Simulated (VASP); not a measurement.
# Y2Ti2S2O5: input slips in a band-gap run and what they do, part 2 of 2

Some runs for the gap of Y2Ti2S2O5 get a fault in the input on purpose. Which of them show, and how? The starting structure is a computed structure from the Materials Project. The atoms were first relaxed with LDA in that cell, in a run that isn't shown, and the relaxed structure is the one below.

VASP 6.6.1.

Results so far: reference 0.570 eV; a wide metal-type smearing 0.402 eV.

## (4) Bands with a cutoff far too low

Level of this step: LDA; plane waves and PAW (Y_sv, Ti_sv, S, O) (VASP).

A slip made on purpose: a cutoff far too low. Against step 2 the input has ENCUT = 180 (also changed: NELM).

The input, INCAR:

```
SYSTEM = Y2Ti2S2O5
PREC = Accurate
ENCUT = 180
EDIFF = 1E-06
NELM = 60
ISMEAR = 0
SIGMA = 0.03
LREAL = .FALSE.
ALGO = Normal
GGA = CA
NBANDS = 70
LASPH = .TRUE.
LORBIT = 11
LWAVE = .FALSE.
LCHARG = .FALSE.
KPAR = 8
```

The input, POSCAR:

```
Y2Ti2S2O5
1.0
    0.0000000000     -3.7960040000      0.0000000000
   -3.7960040000      0.0000000000      0.0000000000
    1.8980020000     -1.8980020000    -11.5453300000
Y Ti S O
2 2 2 5
Direct
    0.3354689088      0.6645310912      0.3290621824
    0.6645310912      0.3354689088      0.6709378176
    0.0785579383      0.9214420617      0.8428841235
    0.9214420617      0.0785579383      0.1571158765
    0.2035877132      0.7964122868      0.5928245736
    0.7964122868      0.2035877132      0.4071754264
    0.0990768576      0.4009231424      0.8018462848
    0.4009231424      0.0990768576      0.1981537152
    0.5990768576      0.9009231424      0.8018462848
    0.9009231424      0.5990768576      0.1981537152
    0.0000000000      0.0000000000      0.0000000000
```

The input, KPOINTS:

```
Automatic mesh
0
Gamma
6 6 6
0 0 0
```

The input, KPOINTS_OPT:

```
Line mode
8
Line-mode
Reciprocal
  0.00000000   0.00000000   0.00000000 GAMMA
 -0.50000000  -0.50000000   0.00000000 X

 -0.50000000  -0.50000000   0.00000000 X
 -0.48648704  -0.51351296   0.01351296 Y

 -0.48648704  -0.51351296   0.01351296 Y
  0.00000000  -0.51351296   0.25675648 S

  0.00000000  -0.51351296   0.25675648 S
  0.00000000   0.00000000   0.00000000 GAMMA

  0.00000000   0.00000000   0.00000000 GAMMA
  0.00000000   0.00000000  -0.50000000 Z

  0.00000000   0.00000000  -0.50000000 Z
  0.00000000  -0.48648704  -0.25675648 S1

  0.00000000  -0.48648704  -0.25675648 S1
  0.00000000  -0.50000000   0.00000000 N

  0.00000000  -0.50000000   0.00000000 N
 -0.50000000  -0.50000000  -0.25000000 P

 -0.50000000  -0.50000000  -0.25000000 P
 -0.48648704  -0.48648704  -0.50000000 Y1

 -0.48648704  -0.48648704  -0.50000000 Y1
  0.00000000   0.00000000  -0.50000000 Z

 -0.50000000  -0.50000000   0.00000000 X
 -0.50000000  -0.50000000  -0.25000000 P
```

Potentials, in the order of the species: Y_sv, Ti_sv, S and O (LDA family, release 64).

Launch:

```
$ mpirun -np 8 vasp_std
```

The log of the run:

```text
[... set-up lines as in an earlier step ...]
 entering main loop
       N       E                     dE             d eps       ncg     rms          rms(c)
DAV:   1     0.454266132508E+03    0.45427E+03   -0.22874E+04  4374   0.633E+02
DAV:   2    -0.639780699928E+02   -0.51824E+03   -0.49110E+03  4826   0.238E+02
DAV:   3    -0.114809427963E+03   -0.50831E+02   -0.50370E+02  5674   0.702E+01
DAV:   4    -0.118318536347E+03   -0.35091E+01   -0.34969E+01  6384   0.155E+01
[...]
DAV:  14    -0.103943655532E+03    0.49749E-04   -0.25769E-04  4828   0.106E-01    0.221E-02
DAV:  15    -0.103943647873E+03    0.76586E-05   -0.24304E-05  4754   0.315E-02    0.106E-02
DAV:  16    -0.103943648730E+03   -0.85726E-06   -0.36199E-06  4428   0.785E-03
   1 F= -.10394365E+03 E0= -.10394365E+03  d E =-.696627E-35
 Start KPOINTS_OPT (optional k-point list driver)
k-point batch [1-30\88]
       N       E                     dE             ncg
DAV:   1    -0.160496342464E+05   -0.57951E+05     4446
DAV:   2    -0.313943197047E+05   -0.15345E+05     4740
DAV:   3    -0.330723234828E+05   -0.16780E+04     5428
DAV:   4    -0.331903509624E+05   -0.11803E+03     6192
[...]
DAV:   8    -0.331950223412E+05   -0.52115E-04     4560
DAV:   9    -0.331950223437E+05   -0.25303E-05     3194
DAV:  10    -0.331950223439E+05   -0.16698E-06     2736
[...]
k-point batch [61-88\88]
       N       E                     dE             ncg
DAV:   1    -0.118365371610E+05   -0.61036E+05     4196
DAV:   2    -0.262717550166E+05   -0.14435E+05     4462
DAV:   3    -0.278601405751E+05   -0.15884E+04     5196
DAV:   4    -0.279548808476E+05   -0.94740E+02     5696
[...]
DAV:   8    -0.279588447367E+05   -0.56471E-04     4280
DAV:   9    -0.279588447398E+05   -0.30573E-05     3042
DAV:  10    -0.279588447399E+05   -0.16743E-06     2536
```

Wall time 37 s (8 MPI ranks of Intel Xeon Platinum 8259CL at 2.50GHz (Skylake/Cascade Lake), shared host); peak memory 2 GiB; 4.8 min of CPU time.

OUTCAR, selected parts (step 4):

```text
  Total     -147.8206773   -147.8206773   -152.2857965      0.0000000      0.0000000     -0.0000000
  in kB    -1423.5938281  -1423.5938281  -1466.5953638      0.0000000      0.0000000     -0.0000000
  external PRESSURE =   -1437.9276733 kB  Pullay stress =       0.0000000 kB

 POSITION                                       TOTAL-FORCE (eV/Angst)
 -----------------------------------------------------------------------------------
     -1.89800     -1.89800     -3.79913        -0.000000      0.000000      0.759638
     -0.00000     -3.79600     -7.74620         0.000000     -0.000000     -0.759638
     -1.89800     -1.89800     -9.73138        -0.000000      0.000000      1.242407
     -0.00000     -3.79600     -1.81395         0.000000     -0.000000     -1.242407
     -1.89800     -1.89800     -6.84436        -0.000000      0.000000      0.195929
      0.00000     -3.79600     -4.70097         0.000000     -0.000000     -0.195929
     -0.00000     -1.89800     -9.25758        -0.000000      0.000000      1.028369
      0.00000     -1.89800     -2.28775         0.000000     -0.000000     -1.028369
     -1.89800     -3.79600     -9.25758        -0.000000      0.000000      1.028369
     -1.89800     -3.79600     -2.28775         0.000000     -0.000000     -1.028369
      0.00000      0.00000      0.00000         0.000000      0.000000      0.000000
 -----------------------------------------------------------------------------------
    total drift:                                0.000000     -0.000000     -0.000000

  FREE ENERGIE OF THE ION-ELECTRON SYSTEM (eV)
  ---------------------------------------------------
  free  energy   TOTEN  =      -103.9436487301 eV

  energy  without entropy=     -103.9436487301  energy(sigma->0) =     -103.94364873

[... 1 part as in an earlier step ...]

[... 2 further parts left out ...]
[key lines of the parts left out:]
E-fermi :   4.4096
```

With a cutoff far too low the gap is 0.516 eV, -0.054 eV from the reference.

## (5) Bands with a hybrid's name typed into the meta-GGA tag

A slip made on purpose: a hybrid's name typed into the meta-GGA tag. Against step 2 the input has METAGGA = HSE06 and no GGA (also changed: NELM).

INCAR, as its differences from that of step 4:

```diff
@@ -2,3 +2,3 @@
 PREC = Accurate
-ENCUT = 180
+ENCUT = 460
 EDIFF = 1E-06
@@ -9,3 +9,2 @@
 ALGO = Normal
-GGA = CA
 NBANDS = 70
@@ -16 +15,2 @@
 KPAR = 8
+METAGGA = HSE06
```

POSCAR is that of step 4.

KPOINTS is that of step 4.

KPOINTS_OPT is that of step 4.

Launch:

```
$ mpirun -np 8 vasp_std
```

The log of the run:

```text
[banner, memory and clock lines left out]
running    8 mpi-ranks, on    1 nodes
[...]
|                                                                             |
|           W    W    AA    RRRRR   N    N  II  N    N   GGGG   !!!           |
|           W    W   A  A   R    R  NN   N  II  NN   N  G    G  !!!           |
|           W    W  A    A  R    R  N N  N  II  N N  N  G       !!!           |
|           W WW W  AAAAAA  RRRRR   N  N N  II  N  N N  G  GGG   !            |
|           WW  WW  A    A  R   R   N   NN  II  N   NN  G    G                |
|           W    W  A    A  R    R  N    N  II  N    N   GGGG   !!!           |
|                                                                             |
|     For optimal performance we recommend to set                             |
|       NCORE = 2 up to number-of-cores-per-socket                            |
|     NCORE specifies how many cores store one orbital (NPAR=cpu/NCORE).      |
|     This setting can greatly improve the performance of VASP for DFT.       |
[...]
|     calculations (for HF NCORE is supported but not extensively tested      |
|     yet).                                                                   |
|                                                                             |

|                                                                             |
|     EEEEEEE  RRRRRR   RRRRRR   OOOOOOO  RRRRRR      ###     ###     ###     |
|     E        R     R  R     R  O     O  R     R     ###     ###     ###     |
|     E        R     R  R     R  O     O  R     R     ###     ###     ###     |
|     EEEEE    RRRRRR   RRRRRR   O     O  RRRRRR       #       #       #      |
|     E        R   R    R   R    O     O  R   R                               |
|     E        R    R   R    R   O     O  R    R      ###     ###     ###     |
|     EEEEEEE  R     R  R     R  OOOOOOO  R     R     ###     ###     ###     |
|                                                                             |
|     Error: One of the selected functionals does not exist.                  |
|                                                                             |
|       ---->  I REFUSE TO CONTINUE WITH THIS SICK JOB ... BYE!!! <----       |
|                                                                             |

1
1
1
1
1
1
1
1
```

Elapsed: 5.6 s, on 8 MPI ranks.

VASP stopped with this message: “Error: One of the selected functionals does not exist”.

## (6) Bands with a fixed density without a density file

A slip made on purpose: a fixed density without a density file. Against step 2 the input has ICHARG = 11 (also changed: NELM).

INCAR, as its differences from that of step 5:

```diff
@@ -9,2 +9,3 @@
 ALGO = Normal
+GGA = CA
 NBANDS = 70
@@ -15,2 +16,2 @@
 KPAR = 8
-METAGGA = HSE06
+ICHARG = 11
```

POSCAR is that of step 5.

KPOINTS is that of step 5.

KPOINTS_OPT is that of step 5.

Launch:

```
$ mpirun -np 8 vasp_std
```

The log of the run:

```text
 LDA part: xc-table for (Slater(with rela. corr.)+CA(PZ))
 , standard interpolation
 POSCAR, INCAR and KPOINTS ok, starting setup
 FFT: planning ... GRIDC
 FFT: planning ... GRID_SOFT
 FFT: planning ... GRID
 WAVECAR not read
 WARNING: CHGCAR is incomplete
 -----------------------------------------------------------------------------
|                                                                             |
|     EEEEEEE  RRRRRR   RRRRRR   OOOOOOO  RRRRRR      ###     ###     ###     |
|     E        R     R  R     R  O     O  R     R     ###     ###     ###     |
|     E        R     R  R     R  O     O  R     R     ###     ###     ###     |
|     EEEEE    RRRRRR   RRRRRR   O     O  RRRRRR       #       #       #      |
|     E        R   R    R   R    O     O  R   R                               |
|     E        R    R   R    R   O     O  R    R      ###     ###     ###     |
[...]
|                                                                             |
 -----------------------------------------------------------------------------

1
1
1
1
1
1
1
1

[... 2 parts as in an earlier step ...]
```

Elapsed: 7.4 s, on 8 MPI ranks.

VASP stopped with this message: “ERROR: charge density could not be read from file CHGCAR for ICHARG>10”.

## (7) Comparison

| run | ended | gap (eV) | change (eV) | core minutes |
| --- | --- | --- | --- | --- |
| reference | converged | 0.57 | - | 22.4 |
| a wide metal-type smearing | converged | 0.402 | -0.168 | 20.0 |
| a cutoff far too low | converged | 0.516 | -0.054 | 4.93 |
| a hybrid's name typed into the meta-GGA tag | stopped by VASP | - | - | 0.747 |
| a fixed density without a density file | stopped by VASP | - | - | 0.987 |

Core minutes are wall time times ranks of the run shown, on a shared host.

## (8) What came out

| Item | Value |
| --- | --- |
| reference gap | 0.570 eV |
| gap with a wide metal-type smearing | 0.402 eV |
| gap with a cutoff far too low | 0.516 eV |
| run with a hybrid's name typed into the meta-GGA tag | stopped by VASP |
| run with a fixed density without a density file | stopped by VASP |

What this shows: VASP stopped by itself in the runs with a hybrid's name typed into the meta-GGA tag and a fixed density without a density file. Finished, but with signs in the output that stand out against the reference: a wide metal-type smearing, with the gap changed by -0.17 eV (signs: a large entropy term in the energy and forces of up to 0.17 eV/Å); a cutoff far too low, with the gap changed by -0.05 eV (signs: a stress of up to 146.7 GPa and forces of up to 1.24 eV/Å). Further runs on this material are not shown.

[Lines on the potential files, build, host, timing and source positions are cut from VASP's logs without a mark.]

[Logs are printed without paths, hosts, clocks, repeated set-up lines and the standing remarks that a program may print on its own settings, such as how far it seeks lower states.]

[Hosts, paths, dates, database ids (printed as entryN), source tags and the programs' standing remarks are cut or masked in the printed files.]
